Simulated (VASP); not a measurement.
# VS2: X-ray absorption with a core hole, part 2 of 3

What does the core hole do to the absorption edge in VS2? The cell has space group P-3m1, a computed entry that need not be the common form of this compound. The start is a computed cell from the Materials Project.

VASP 6.6.1, plane waves and PAW; the level of theory is named at each step.

So far: Set-up; Supercell without a hole.

### Step 3. K edge, Wyckoff site S d, full hole, excited electron kept

This step: supercell core-hole method, LDA, full hole, excited electron kept, spin-polarised from an antiferromagnetic start; plane waves and PAW (S, V_sv, S) (VASP 6.6.1).

One core electron of the first atom, a species of its own in POSCAR, is moved to the lowest empty state, so the cell stays neutral. NBANDS covers the range above the edge.

The input, INCAR:

```
SYSTEM = VS2
PREC = Accurate
ENCUT = 400
EDIFF = 1E-06
NELM = 100
ISMEAR = 0
SIGMA = 0.05
LREAL = .FALSE.
ALGO = Normal
GGA = CA
NBANDS = 176
ISPIN = 2
MAGMOM = 0 2 2 -2 -2 0 0 0 0 0 0 0
LASPH = .TRUE.
LMAXMIX = 4
LWAVE = .FALSE.
LCHARG = .FALSE.
KPAR = 4
ICORELEVEL = 2
CLNT = 1
CLN = 1
CLL = 0
CLZ = 1
CH_LSPEC = .TRUE.
CH_NEDOS = 1500
CH_SIGMA = 1
```

The input, POSCAR:

```
VS2
1.0
    3.2696652274      5.6632262978      0.0000000000
    6.5393304550      0.0000000000      0.0000000000
   -3.2696652275      0.0000000000     -5.9330717700
S V S
1 4 7
Direct
    0.3333333334      0.7136449983      0.7606233300
    0.0000000000      0.0000000000      0.0000000000
    0.5000000000      0.0000000000      0.0000000000
    0.5000000000      0.5000000000      0.0000000000
    0.0000000000      0.5000000000      0.0000000000
    0.8333333334      0.7136449983      0.7606233300
    0.8333333334      0.2136449983      0.7606233300
    0.3333333334      0.2136449983      0.7606233300
    0.1666666667      0.7863550017      0.2393766700
    0.6666666666      0.7863550017      0.2393766700
    0.6666666666      0.2863550017      0.2393766700
    0.1666666667      0.2863550017      0.2393766700
```

The input, KPOINTS:

```
Automatic mesh
0
Gamma
4 4 3
0 0 0
```

PAW data sets: S, V_sv and S (PBE family, release 64).

Run with:

```sh
> mpirun -np 8 vasp_std
```

Output:

```text
[banner, memory and clock lines left out]
running    8 mpi-ranks, on    1 nodes
 distrk:  each k-point on    2 cores,    4 groups
 distr:  one band on    1 cores,    2 groups

 POSCAR found type information on POSCAR S V S
 POSCAR found :  3 types and      12 ions
|                                                                             |
|           W    W    AA    RRRRR   N    N  II  N    N   GGGG   !!!           |
|           W    W   A  A   R    R  NN   N  II  NN   N  G    G  !!!           |
|           W    W  A    A  R    R  N N  N  II  N N  N  G       !!!           |
|           W WW W  AAAAAA  RRRRR   N  N N  II  N  N N  G  GGG   !            |
|           WW  WW  A    A  R   R   N   NN  II  N   NN  G    G                |
|           W    W  A    A  R    R  N    N  II  N    N   GGGG   !!!           |
|                                                                             |
|     For optimal performance we recommend to set                             |
|       NCORE = 2 up to number-of-cores-per-socket                            |
|     NCORE specifies how many cores store one orbital (NPAR=cpu/NCORE).      |
|     This setting can greatly improve the performance of VASP for DFT.       |
|     The default, NCORE=1 might be grossly inefficient on modern             |
|     multi-core architectures or massively parallel machines. Do your        |
|     Unfortunately you need to use the default for GW and RPA                |
|     calculations (for HF NCORE is supported but not extensively tested      |
|     yet).                                                                   |
|                                                                             |

 [... a notice as in an earlier step ...]

 LDA part: xc-table for (Slater(with rela. corr.)+CA(PZ))
 , standard interpolation
 [... a notice as in an earlier step ...]

 POSCAR, INCAR and KPOINTS ok, starting setup
 FFT: planning ... GRIDC
 FFT: planning ... GRID_SOFT
 FFT: planning ... GRID
 WAVECAR not read
 entering main loop
       N       E                     dE             d eps       ncg     rms          rms(c)
DAV:   1     0.103795834113E+04    0.10380E+04   -0.34862E+04 18536   0.459E+02
DAV:   2    -0.252774390665E+02   -0.10632E+04   -0.98752E+03 20112   0.187E+02
DAV:   3    -0.985634638333E+02   -0.73286E+02   -0.70949E+02 21328   0.552E+01
DAV:   4    -0.995294846996E+02   -0.96602E+00   -0.96454E+00 20632   0.647E+00
DAV:   5    -0.995373036603E+02   -0.78190E-02   -0.78185E-02 21280   0.586E-01    0.301E+02
DAV:   6    -0.971205188097E+02    0.24168E+01   -0.29610E+01 21568   0.252E+01    0.787E+01
DAV:   7    -0.166941687001E+03   -0.69821E+02   -0.27663E+02 21776   0.678E+01    0.522E+01
DAV:   8    -0.952363801861E+02    0.71705E+02   -0.10968E+01 20952   0.185E+01    0.361E+01
DAV:   9    -0.858986762231E+02    0.93377E+01   -0.59497E+00 21520   0.557E+00    0.386E+01
DAV:  10    -0.831346376463E+02    0.27640E+01   -0.11208E+00 22072   0.204E+00    0.351E+01
DAV:  11    -0.820845032649E+02    0.10501E+01   -0.17041E-01 21824   0.111E+00    0.320E+01
DAV:  12    -0.789470333842E+02    0.31375E+01   -0.92610E-01 20688   0.364E+00    0.201E+01
DAV:  13    -0.780992034763E+02    0.84783E+00   -0.34789E+00 21152   0.726E+00    0.116E+01
DAV:  14    -0.775169822439E+02    0.58222E+00   -0.57908E-01 20272   0.214E+00    0.753E+00
DAV:  15    -0.774002260907E+02    0.11676E+00   -0.30064E-01 21424   0.108E+00    0.620E+00
DAV:  16    -0.772549268754E+02    0.14530E+00   -0.38330E-01 21200   0.143E+00    0.215E+00
DAV:  17    -0.772600332476E+02   -0.51064E-02   -0.48674E-02 21592   0.507E-01    0.129E+00
DAV:  18    -0.772629254782E+02   -0.28922E-02   -0.87876E-03 20688   0.195E-01    0.119E+00
DAV:  19    -0.772563736144E+02    0.65519E-02   -0.64587E-03 21200   0.222E-01    0.535E-01
DAV:  20    -0.772557098471E+02    0.66377E-03   -0.19897E-03 22864   0.963E-02    0.354E-01
DAV:  21    -0.772556838153E+02    0.26032E-04   -0.99760E-04 20864   0.554E-02    0.256E-01
DAV:  22    -0.772555775696E+02    0.10625E-03   -0.63982E-04 21432   0.617E-02    0.119E-01
DAV:  23    -0.772557251598E+02   -0.14759E-03   -0.78664E-04 21344   0.487E-02    0.897E-02
DAV:  24    -0.772557405220E+02   -0.15362E-04   -0.19445E-04 21048   0.204E-02    0.842E-02
DAV:  25    -0.772557023268E+02    0.38195E-04   -0.24006E-05 20976   0.157E-02    0.494E-02
DAV:  26    -0.772556897401E+02    0.12587E-04   -0.16259E-05 21792   0.135E-02    0.143E-02
DAV:  27    -0.772556901189E+02   -0.37884E-06   -0.26431E-06 17784   0.359E-03
   1 F= -.77255690E+02 E0= -.77252047E+02  d E =-.728566E-02  mag=    -1.6322
 Starting Core_Hole_Spec
 Ending Core_Hole_Spec
```

The job ended after 5.4 min (8 MPI ranks of AMD EPYC 9R45, shared host; peak memory 4.2 GiB; 42 min of CPU time).

From OUTCAR (step 3):

```text
The static configuration has the point symmetry C_1h.

 Found     26 irreducible k-points:

   k-points           NKPTS =     26   k-points in BZ     NKDIM =     26   number of bands    NBANDS=    176

   NELECT =     101.0000    total number of electrons

 the core state eigenenergies are
   1-  1s  -2594.1423  2s   -239.3227  2p   -189.8375
   2-  1s  -5353.9949  2s   -592.4027  2p   -492.9046
   3-  1s  -5353.9899  2s   -592.3972  2p   -492.8991
   4-  1s  -5353.9906  2s   -592.3978  2p   -492.8997
   5-  1s  -5353.9928  2s   -592.4399  2p   -492.9384
   6-  1s  -2393.8045  2s   -199.9342  2p   -144.7013
   7-  1s  -2393.8079  2s   -199.9373  2p   -144.7045
   8-  1s  -2393.8070  2s   -199.9363  2p   -144.7035
   9-  1s  -2393.8161  2s   -199.9387  2p   -144.7065
  10-  1s  -2393.8261  2s   -199.9448  2p   -144.7131
  11-  1s  -2393.8654  2s   -199.9735  2p   -144.7427
  12-  1s  -2393.8183  2s   -199.9403  2p   -144.7082

 E-fermi :   5.4348

 spin component 1
 k-point     1 :       0.0000    0.0000    0.0000
  band No.  band energies     occupation
    ...
     49       5.0404      1.00000
     50       5.3190      0.99947
     51       5.3218      0.99930
     52       5.3973      0.85574
     53       5.4025      0.81944
     54       5.6237      0.00000
     55       6.2761      0.00000
     56       6.2775      0.00000
     57       6.2835      0.00000
     58       6.7603      0.00000
    ...

 k-point     2 :       0.2500    0.0000    0.0000
  band No.  band energies     occupation
    ...
     47       4.5465      1.00000
     48       4.6859      1.00000
     49       5.0960      1.00000
     50       5.2828      0.99999
     51       5.3625      0.97956
     52       5.4538      0.29509
     53       6.0250      0.00000
     54       6.0410      0.00000
     55       6.3023      0.00000
     56       6.3280      0.00000
    ...

 k-point     3 :       0.5000    0.0000    0.0000
  band No.  band energies     occupation
    ...
     46       4.0486      1.00000
     47       4.0850      1.00000
     48       4.3010      1.00000
     49       5.2048      1.00000
     50       5.2806      0.99999
     51       5.8682      0.00000
     52       5.9750      0.00000
     53       6.0076      0.00000
     54       6.0723      0.00000
     55       6.2403      0.00000
    ...

 k-point     4 :      -0.0000    0.2500   -0.0000
  band No.  band energies     occupation
    ...
     46       3.9669      1.00000
     47       4.4143      1.00000
     48       4.5213      1.00000
     49       5.0207      1.00000
     50       5.2897      0.99998
     51       5.5178      0.00941
     52       5.6005      0.00000
     53       6.0130      0.00000
     54       6.1108      0.00000
     55       6.2983      0.00000
    ...

  Total      -12.8022753    -12.8024168     -6.3528122      0.0083943      0.0167675     -0.0107966
  in kB      -93.3514228    -93.3524548    -46.3233330      0.0612094      0.1222652     -0.0787267
  external PRESSURE =     -77.6757369 kB  Pullay stress =       0.0000000 kB

 POSITION                                       TOTAL-FORCE (eV/Angst)
 -----------------------------------------------------------------------------------
      3.26967      1.88774     -4.51283        -0.004247     -0.003944      0.184377
      0.00000      0.00000      0.00000         0.009806     -0.866067     -0.265668
      1.63483      2.83161      0.00000         0.749116      0.439245     -0.246927
      4.90450      2.83161      0.00000        -0.747920      0.448181     -0.232106
      3.26967      0.00000      0.00000        -0.007666     -0.007125      0.038305
      4.90450      4.71936     -4.51283         0.064710     -0.037206     -0.275579
      1.63483      4.71936     -4.51283        -0.067735     -0.035947     -0.287033
     -0.00000      1.88774     -4.51283        -0.001983      0.079461     -0.290251
      4.90450      0.94387     -1.42024         0.099843      0.023713      0.296326
      6.53933      3.77548     -1.42024         0.002469     -0.085376      0.291367
      3.26967      3.77548     -1.42024        -0.000293      0.019688      0.478135
      1.63483      0.94387     -1.42024        -0.096101      0.025376      0.309054
 -----------------------------------------------------------------------------------
    total drift:                                0.000009     -0.000020     -0.000054

  FREE ENERGIE OF THE ION-ELECTRON SYSTEM (eV)
  ---------------------------------------------------
  free  energy   TOTEN  =       -77.2556901189 eV

  energy  without entropy=      -77.2484044561  energy(sigma->0) =      -77.25204729

[... 7 parts as in an earlier step ...]

[... 8 further parts left out ...]
```

This step gave:

```
free energy (TOTEN)                               : -77.2557 eV
energy at zero smearing                           : -77.2520 eV
Fermi energy                                      : 5.435 eV
pressure                                          : -7.768 GPa
moment of the cell, from the last line of the log : -1.632 μB
```

Smoothed further by a Gaussian, to a width of roughly 2 to 2.4 eV in all; heights scale with one over the cell volume; the energy axis is the program's own, and the fall at its high end is where NBANDS ends. Table of imaginary dielectric function times 10^5 by photon energy; read off at these points:

```
photon energy (eV)       xx       yy       zz
            2407.0   1.6e-5   1.6e-5   9.3e-6
            2408.0   6.7e-4   6.6e-4   3.7e-4
            2409.0   0.0123   0.0121  0.00654
            2410.0   0.0952   0.0942   0.0510
            2411.0    0.321    0.318    0.183
            2412.0    0.525    0.522    0.343
            2413.0    0.588    0.589    0.467
            2413.8    0.558    0.561    0.511
            2414.0    0.528    0.530    0.500
            2415.0    0.273    0.273    0.311
            2416.0   0.0826   0.0828    0.134
            2417.0   0.0909   0.0911    0.190
            2418.0    0.229    0.225    0.400
            2419.0    0.428    0.425    0.592
            2420.0    0.584    0.587    0.651
            2421.0    0.635    0.638    0.615
            2421.2    0.636    0.639    0.604
            2422.0    0.624    0.627    0.558
            2423.0    0.584    0.586    0.485
            2424.0    0.518    0.513    0.383
            2425.0    0.435    0.431    0.310
            2426.0    0.367    0.365    0.306
            2427.0    0.324    0.321    0.343
            2428.0    0.307    0.313    0.376
            2429.0    0.338    0.337    0.399
            2430.0    0.366    0.368    0.392
            2431.0    0.382    0.390    0.393
            2432.0    0.408    0.404    0.426
            2433.0    0.440    0.435    0.423
            2434.0    0.461    0.463    0.393
            2435.0    0.439    0.437    0.371
            2436.0    0.383    0.382    0.343
            2437.0    0.324    0.328    0.321
            2438.0    0.309    0.308    0.313
            2439.0    0.328    0.324    0.304
            2440.0    0.339    0.338    0.281
            2441.0    0.302    0.309    0.252
            2442.0    0.199    0.208    0.200
            2443.0   0.0879   0.0929    0.108
            2444.0   0.0229   0.0244   0.0322
            2445.0  0.00302  0.00323  0.00461
            2446.0   1.8e-4   2.0e-4   2.9e-4
            2447.0   4.5e-6   5.3e-6   8.3e-6
```

The smoothed xx curve reaches a tenth of its top at about 2410 eV.

(Part 2 of 3 ends here.)

[Lines on the potential files, build, host, timing and source positions are cut from VASP's logs without a mark.]

[Logs are printed without paths, hosts, clocks, repeated set-up lines and the standing remarks that a program may print on its own settings, such as how far it seeks lower states.]

[Hosts, paths, dates, database ids (printed as entryN), source tags and the programs' standing remarks are cut or masked in the printed files.]
